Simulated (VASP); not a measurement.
# MgCd3 (Pm-3m) in VASP: notebook

One crystal, MgCd3, is run at these levels: PBEsol, LDA, BLYP; tasks: single point.

All numbers are computed with VASP 6.6.1; they aren't measurements. Logs are shortened: lines on timing, memory, paths and dates and some standing lists are left out, and cuts for length are marked.

### 1 Starting point

Symmetry: Pm-3m, No. 221, cubic system. The conventional cell has a = 4.395 Å, b = 4.395 Å, c = 4.395 Å, α = 90.00°, β = 90.00°, γ = 90.00°. Mg (site symmetry m-3m) has 12 Cd at 3.11 Å as nearest neighbours. Cd (site symmetry 4/mmm) has 4 Mg at 3.11 Å and 8 Cd at 3.11 Å as nearest neighbours.

The cell comes from a database or a generator and needn't be the stable form of this composition.

### 2 Single point, PBEsol

File INCAR:

```
ALGO = Normal ; EDIFF = 1E-6
ENCUT = 520 ; GGA = PS
ISIF = 2 ; ISMEAR = -1
LASPH = T ; LCHARG = F
LREAL = F ; LWAVE = F
NBANDS = 27 ; NELM = 100
PREC = Accurate ; SIGMA = 0.1
```

File KPOINTS:

```
k-points
0
Gamma
  5 5 5
```

File POSCAR:

```
MgCd3
1.0
    4.3949820000      0.0000000000      0.0000000000
    0.0000000000      4.3949820000      0.0000000000
    0.0000000000      0.0000000000      4.3949820000
Mg Cd
1 3
Direct
    0.0000000000      0.0000000000      0.0000000000
    0.5000000000      0.5000000000      0.0000000000
    0.5000000000      0.0000000000      0.5000000000
    0.0000000000      0.5000000000      0.5000000000
```

Potentials or basis: VASP PAW PBE potentials, release 64 (Mg, Cd).

Run with:

```console
$ cat potpaw_PBE.64/Mg/POTCAR potpaw_PBE.64/Cd/POTCAR > POTCAR
$ mpirun -np 1 vasp_std > vasp.out
```

OUTCAR:

```text
EDIFF = 1E-6
   ENCUT = 520
   GGA = PS
   ISIF = 2
   ISMEAR = -1
   LASPH = T
   LREAL = F
   NELM = 100
   PREC = Accurate

 ion  position               nearest neighbor table
   1  0.000  0.000  0.000-   2 3.11   3 3.11   4 3.11   3 3.11   4 3.11   2 3.11   4 3.11   4 3.11
                             2 3.11   3 3.11   3 3.11   2 3.11
   2  0.500  0.500  0.000-   1 3.11   3 3.11   4 3.11   3 3.11   4 3.11   1 3.11   3 3.11   3 3.11
                             1 3.11   4 3.11   4 3.11   1 3.11
   3  0.500  0.000  0.500-   1 3.11   2 3.11   4 3.11   1 3.11   2 3.11   2 3.11   4 3.11   2 3.11
                             1 3.11   4 3.11   1 3.11   4 3.11
   4  0.000  0.500  0.500-   1 3.11   2 3.11   3 3.11   1 3.11   2 3.11   1 3.11   3 3.11   1 3.11
                             2 3.11   3 3.11   2 3.11   3 3.11

  LATTYP: Found a simple cubic cell.
 ALAT       =     4.3949820000

  Lattice vectors:

 A1 = (   4.3949820000,   0.0000000000,   0.0000000000)
 A2 = (   0.0000000000,   4.3949820000,   0.0000000000)
 A3 = (   0.0000000000,   0.0000000000,   4.3949820000)

Analysis of symmetry for initial positions (statically):
=====================================================================
 Subroutine PRICEL returns:
 Original cell was already a primitive cell.

 Routine SETGRP: Setting up the symmetry group for a
 simple cubic supercell.

 Subroutine GETGRP returns: Found 48 space group operations
 (whereof 48 operations were pure point group operations)
 out of a pool of 48 trial point group operations.

The static configuration has the point symmetry O_h .

Analysis of symmetry for dynamics (positions and initial velocities):
=====================================================================
 Subroutine PRICEL returns:
 Original cell was already a primitive cell.

 Routine SETGRP: Setting up the symmetry group for a
 simple cubic supercell.

 Subroutine GETGRP returns: Found 48 space group operations
 (whereof 48 operations were pure point group operations)
 out of a pool of 48 trial point group operations.

The dynamic configuration has the point symmetry O_h .

 Subroutine INISYM returns: Found 48 space group operations
 (whereof 48 operations are pure point group operations),
 and found     1 'primitive' translations

----------------------------------------------------------------------------------------

                                     Primitive cell

  volume of cell :      84.8929

  direct lattice vectors                    reciprocal lattice vectors
     4.394982000  0.000000000  0.000000000     0.227532217  0.000000000  0.000000000
     0.000000000  4.394982000  0.000000000     0.000000000  0.227532217  0.000000000
     0.000000000  0.000000000  4.394982000     0.000000000  0.000000000  0.227532217

  length of vectors
     4.394982000  4.394982000  4.394982000     0.227532217  0.227532217  0.227532217

  position of ions in fractional coordinates (direct lattice)
     0.000000000  0.000000000  0.000000000
     0.500000000  0.500000000  0.000000000
     0.500000000  0.000000000  0.500000000
     0.000000000  0.500000000  0.500000000

  ion indices of the primitive-cell ions
   primitive index   ion index
                 1           1
                 2           2
                 3           3
                 4           4

----------------------------------------------------------------------------------------

 KPOINTS: k-points

Automatic generation of k-mesh.
 Grid dimensions read from file:
 generate k-points for:    5    5    5

 Generating k-lattice:

  Cartesian coordinates                     Fractional coordinates (reciprocal lattice)
     0.045506443  0.000000000  0.000000000     0.200000000  0.000000000  0.000000000
     0.000000000  0.045506443  0.000000000     0.000000000  0.200000000  0.000000000
     0.000000000  0.000000000  0.045506443     0.000000000  0.000000000  0.200000000

  Length of vectors
     0.045506443  0.045506443  0.045506443

  Shift w.r.t. Gamma in fractional coordinates (k-lattice)
     0.000000000  0.000000000  0.000000000

 Subroutine IBZKPT returns following result:
 ===========================================

 Found     10 irreducible k-points:

 Following reciprocal coordinates:
            Coordinates               Weight
  0.000000  0.000000  0.000000      1.000000
  0.200000  0.000000  0.000000      6.000000
  0.400000  0.000000  0.000000      6.000000
  0.200000  0.200000  0.000000     12.000000
  0.400000  0.200000  0.000000     24.000000
  0.400000  0.400000  0.000000     12.000000
  0.200000  0.200000  0.200000      8.000000
  0.400000  0.200000  0.200000     24.000000
  0.400000  0.400000  0.200000     24.000000
  0.400000  0.400000  0.400000      8.000000
   k-points           NKPTS =     10   k-points in BZ     NKDIM =     10   number of bands    NBANDS=     27
   number of dos      NEDOS =    301   number of ions     NIONS =      4
   total plane-waves  NPLWV =  46656
   dimension x,y,z NGX =    36 NGY =   36 NGZ =   36
   dimension x,y,z NGXF=    72 NGYF=   72 NGZF=   72
   ions per type =               1   3
   NGX,Y,Z   is equivalent  to a cutoff of  13.62, 13.62, 13.62 a.u.
   NGXF,Y,Z  is equivalent  to a cutoff of  27.23, 27.23, 27.23 a.u.
 SYSTEM =  unknown system
   PREC   = accura    normal or accurate (medium, high low for compatibility)
   ISTART =      0    job   : 0-new  1-cont  2-samecut
   ICHARG =      2    charge: 1-file 2-atom 10-const
   ISPIN  =      1    spin polarized calculation?
   LNONCOLLINEAR =      F non collinear calculations
   LSORBIT =      F    spin-orbit coupling
   LASPH  =      T    aspherical Exc in radial PAW
   ENCUT  =  520.0 eV  38.22 Ry    6.18 a.u.   8.17  8.17  8.17*2*pi/ulx,y,z
   NELM   =    100;   NELMIN=  2; NELMDL= -5     # of ELM steps
   EDIFF  = 0.1E-05   stopping-criterion for ELM
   LREAL  =      F    real-space projection
   EDIFFG = 0.1E-04   stopping-criterion for IOM
   NSW    =      0    number of steps for IOM
   IBRION =     -1    ionic relax: 0-MD 1-quasi-New 2-CG
   NFREE  =      0    steps in history (QN), initial steepest desc. (CG)
   ISIF   =      2    stress and relaxation
   ISYM   =      2    0-nonsym 1-usesym 2-fastsym
   POTIM  = 0.5000    time-step for ionic-motion
   TEBEG  =    0.0;   TEEND  =   0.0 temperature during run
   PSTRESS=    0.0 pullay stress
   NELECT =      38.0000    total number of electrons
   NUPDOWN=      -1.0000    fix difference up-down
   EMIN   =  10.00;   EMAX   =-10.00  energy-range for DOS
   EFERMI =   0.00;   METHOD = LEGACY
   ISMEAR =    -1;   SIGMA  =   0.10  broadening in eV -4-tet -1-fermi 0-gaus
   EFERMI_NEDOS =   21; number of points for ismear=-14 and -15
   IALGO  =     38    algorithm
   IMIX   =      4    mixing-type and parameters
     AMIX     =   0.40;   BMIX     =  1.00
     AMIX_MAG =   1.60;   BMIX_MAG =  1.00
  volume/ion in A,a.u.               =      21.22       143.22
  Fermi-wavevector in a.u.,A,eV,Ry     =   1.252311  2.366525 21.337790  1.568283
  Thomas-Fermi vector in A             =   2.386217
   LORBIT       =      0    0 simple, 1 ext, 2 COOP (PROOUT), +10 PAW based schemes
   GGA     = PS    functional components
   LHFCALC =     F    Hartree Fock is set to
   AEXX    =    0.0000 exact exchange contribution
   IVDW    =     0    specifies the selected vdW correction
   LEPSILON=     F    determine dielectric tensor
   LRPA    =     F    only Hartree local field effects (RPA)
 non-spin polarized calculation
  energy-cutoff  :      520.00
  volume of cell :       84.89
 maximum number of plane-waves:      2305
 NGX is ok and might be reduce to    36
   NGX = 17   NGY = 17   NGZ = 17

 number of electron      37.9999992 magnetization

 Free energy of the ion-electron system (eV)
  ---------------------------------------------------
  ext. energy  EPLUGINS =         0.00000000
  ---------------------------------------------------
  free energy    TOTEN  =        -5.63457056 eV

  energy without entropy =       -5.56858842  energy(sigma->0) =       -5.60157949

 E-fermi :   3.0299     XC(G=0): -10.6780

 val. band max:        2.9756786483   @ k =   0.4000   0.4000   0.4000
 cond. band min:       3.0771169619   @ k =   0.2000   0.2000   0.0000
 fundamental gap:      0.1014383137
 Fermi energy:         3.0298729498

 k-point     1 :       0.0000    0.0000    0.0000
  band No.  band energies     occupation
      1      -6.7672      2.00000
      2      -6.6256      2.00000
      3      -6.6256      2.00000
      4      -6.6256      2.00000
      5      -6.3964      2.00000
      6      -6.3964      2.00000
[... 19 lines left out ...]
     26       9.8821      0.00000
     27       9.8821      0.00000

 k-point     2 :       0.2000    0.0000    0.0000
  band No.  band energies     occupation
      1      -6.6656      2.00000
      2      -6.5952      2.00000
      3      -6.5313      2.00000
      4      -6.5313      2.00000
      5      -6.3736      2.00000
      6      -6.2990      2.00000
[... 19 lines left out ...]
     26       8.7393      0.00000
     27      10.3015      0.00000

 k-point     3 :       0.4000    0.0000    0.0000
  band No.  band energies     occupation
      1      -6.5393      2.00000
      2      -6.4665      2.00000
      3      -6.3063      2.00000
      4      -6.2827      2.00000
      5      -6.2827      2.00000
      6      -6.0838      2.00000
[... 19 lines left out ...]
     26      11.1953      0.00000
     27      11.5075      0.00000

 k-point     4 :       0.2000    0.2000    0.0000
  band No.  band energies     occupation
      1      -6.5866      2.00000
      2      -6.5452      2.00000
      3      -6.4644      2.00000
      4      -6.4574      2.00000
      5      -6.3067      2.00000
      6      -6.2348      2.00000
[... 19 lines left out ...]
     26       8.8230      0.00000
     27       8.8994      0.00000
[... 96 lines left out ...]
      4      -6.2760      2.00000
      5      -6.1547      2.00000
      6      -6.1316      2.00000
[... 19 lines left out ...]
     26       9.9294      0.00000
     27      10.1976      0.00000

 k-point     9 :       0.4000    0.4000    0.2000
  band No.  band energies     occupation
      1      -6.4717      2.00000
      2      -6.3830      2.00000
      3      -6.3106      2.00000
      4      -6.2890      2.00000
      5      -6.2039      2.00000
      6      -6.0908      2.00000
[... 19 lines left out ...]
     26      11.0475      0.00000
     27      12.2467      0.00000

 k-point    10 :       0.4000    0.4000    0.4000
  band No.  band energies     occupation
      1      -6.5894      2.00000
      2      -6.4884      2.00000
      3      -6.4074      2.00000
      4      -6.4074      2.00000
      5      -6.1915      2.00000
      6      -6.1915      2.00000
[... 19 lines left out ...]
     26      13.4755      0.00000
     27      14.3175      0.00000

------------------------ aborting loop because EDIFF is reached ----------------------------------------

  FORCE on cell =-STRESS in cart. coord.  units (eV):
  Direction    XX          YY          ZZ          XY          YZ          ZX
  --------------------------------------------------------------------------------------
  -------------------------------------------------------------------------------------
  Total       -0.6291777     -0.6291777     -0.6291777     -0.0000000      0.0000000      0.0000000
  in kB      -11.8744252    -11.8744252    -11.8744252     -0.0000000      0.0000000      0.0000000
  external PRESSURE =     -11.8744252 kB  Pullay stress =       0.0000000 kB

 VOLUME and BASIS-vectors are now :
 -----------------------------------------------------------------------------
  energy-cutoff  :      520.00
  volume of cell :       84.89
      direct lattice vectors                 reciprocal lattice vectors
     4.394982000  0.000000000  0.000000000     0.227532217  0.000000000  0.000000000
     0.000000000  4.394982000  0.000000000     0.000000000  0.227532217  0.000000000
     0.000000000  0.000000000  4.394982000     0.000000000  0.000000000  0.227532217

 POSITION                                       TOTAL-FORCE (eV/Angst)
 -----------------------------------------------------------------------------------
      0.00000      0.00000      0.00000         0.000000      0.000000      0.000000
      2.19749      2.19749      0.00000         0.000000      0.000000      0.000000
      2.19749      0.00000      2.19749         0.000000      0.000000      0.000000
      0.00000      2.19749      2.19749         0.000000      0.000000      0.000000
 -----------------------------------------------------------------------------------
    total drift:                                0.000000      0.000000      0.000000

  FREE ENERGIE OF THE ION-ELECTRON SYSTEM (eV)
  ---------------------------------------------------
  free  energy   TOTEN  =        -5.6345705628 eV

  energy  without entropy=       -5.5685884198  energy(sigma->0) =       -5.60157949
```

It took 14 s on 1 thread of Intel Xeon Platinum 8488C (Sapphire Rapids), shared host; peak memory 0.2 GiB.

What came out:

- Free energy: -5.6346 eV
- Pressure: -1.2 GPa
- Band gap on the k mesh: none (metal or under the smearing width)

Caveat: the PAW data sets were made with another functional, which shifts forces and pressure a little.

### 3 Single point, LDA

File INCAR:

```
SYSTEM = MgCd3
  PREC = Accurate
  ENCUT = 520
  EDIFF = 1E-6
  ISMEAR = -1
  SIGMA = 0.1
  LREAL = .FALSE.
  LASPH = .TRUE.
  NELM = 100
  ALGO = Normal
  ISIF = 2
  LWAVE = .FALSE.
  LCHARG = .FALSE.
  NBANDS = 27
```

File KPOINTS:

```
regular mesh
0
G
  5 5 5
  0 0 0
```

POSCAR is that of step 2.

Potentials or basis: VASP PAW LDA potentials, release 64 (Mg, Cd).

Run with:

```console
$ cat potpaw_LDA.64/Mg/POTCAR potpaw_LDA.64/Cd/POTCAR > POTCAR
$ mpirun -np 1 vasp_std > vasp.out
```

Run time: 12 s. Hardware: 1 thread of Intel Xeon Platinum 8488C (Sapphire Rapids), shared host; peak memory 0.17 GiB.

It converged, with:

```yaml
Free_energy: -6.7994 eV
Pressure: -3.8 GPa
Band_gap_on_the_k_mesh: none (metal or under the smearing width)
```

Levels at points of the mesh, in eV from the Fermi level:
```csv
k point,band 15,band 16,band 17,band 18,band 19,band 20,band 21,band 22,band 23,band 24
"(0.00, 0.00, 0.00)",-8.23,-8.23,-0.86,-0.86,-0.86,0.75,0.75,2.45,6.80,6.80
```

### 4 Single point, BLYP

File INCAR:

```
PREC     = Accurate       # precision mode
ENCUT    = 520            # plane-wave cutoff, eV
EDIFF    = 1E-6           # SCF threshold, eV
ISMEAR   = -1             # smearing method
SIGMA    = 0.1            # smearing width, eV
LREAL    = False          # projectors in reciprocal space
LASPH    = True           # aspherical terms in the spheres
NELM     = 60             # most SCF steps
ALGO     = Normal         # electronic algorithm
ISIF     = 2              # what is computed and relaxed
LWAVE    = False          # write WAVECAR
LCHARG   = False          # write CHGCAR
GGA      = B5             # functional
ALDAX    = 1.0          
AGGAX    = 1.0          
AGGAC    = 1.0          
ALDAC    = 0.0          
NBANDS   = 27             # bands
```

File KPOINTS:

```
regular mesh
0
Gamma
  5 5 5
```

POSCAR is that of step 3.

Potentials or basis: VASP PAW PBE potentials, release 64 (Mg, Cd).

Run with:

```console
$ cat potpaw_PBE.64/Mg/POTCAR potpaw_PBE.64/Cd/POTCAR > POTCAR
$ mpirun -np 1 vasp_std > vasp.out
```

It took 22 s on 1 thread of Intel Xeon Platinum 8488C (Sapphire Rapids), shared host; peak memory 0.2 GiB.

Results (log left out):

| Quantity | Value |
| --- | --- |
| Free energy | -1.1873 eV |
| Pressure | 5.8 GPa |
| Band gap on the k mesh | none (metal or under the smearing width) |

Levels at points of the mesh, in eV from the Fermi level:
| k point | band 17 | band 18 | band 19 | band 20 | band 21 | band 22 |
| --- | --- | --- | --- | --- | --- | --- |
| (0.00, 0.00, 0.00) | -0.83 | -0.83 | -0.83 | 0.70 | 0.70 | 2.46 |

Caveat: the PAW data sets were made with another functional, which shifts forces and pressure a little.

### 5 The runs side by side

| level | potentials or basis | gap on the mesh (eV) | pressure (GPa) |
| --- | --- | --- | --- |
| PBEsol | VASP PAW PBE potentials, release 64 (Mg, Cd) | none | -1.2 |
| LDA | VASP PAW LDA potentials, release 64 (Mg, Cd) | none | -3.8 |
| BLYP | VASP PAW PBE potentials, release 64 (Mg, Cd) | none | 5.8 |

Alike in all rows: task single point; no spin polarisation; cell as given; k mesh 5 × 5 × 5; cutoff (eV) 520; smearing fermi-dirac 0.1 eV.

Caveats: the PAW data sets were made with another functional, which shifts forces and pressure a little (some runs).

Absolute energies hang on the potentials; compare differences alone.
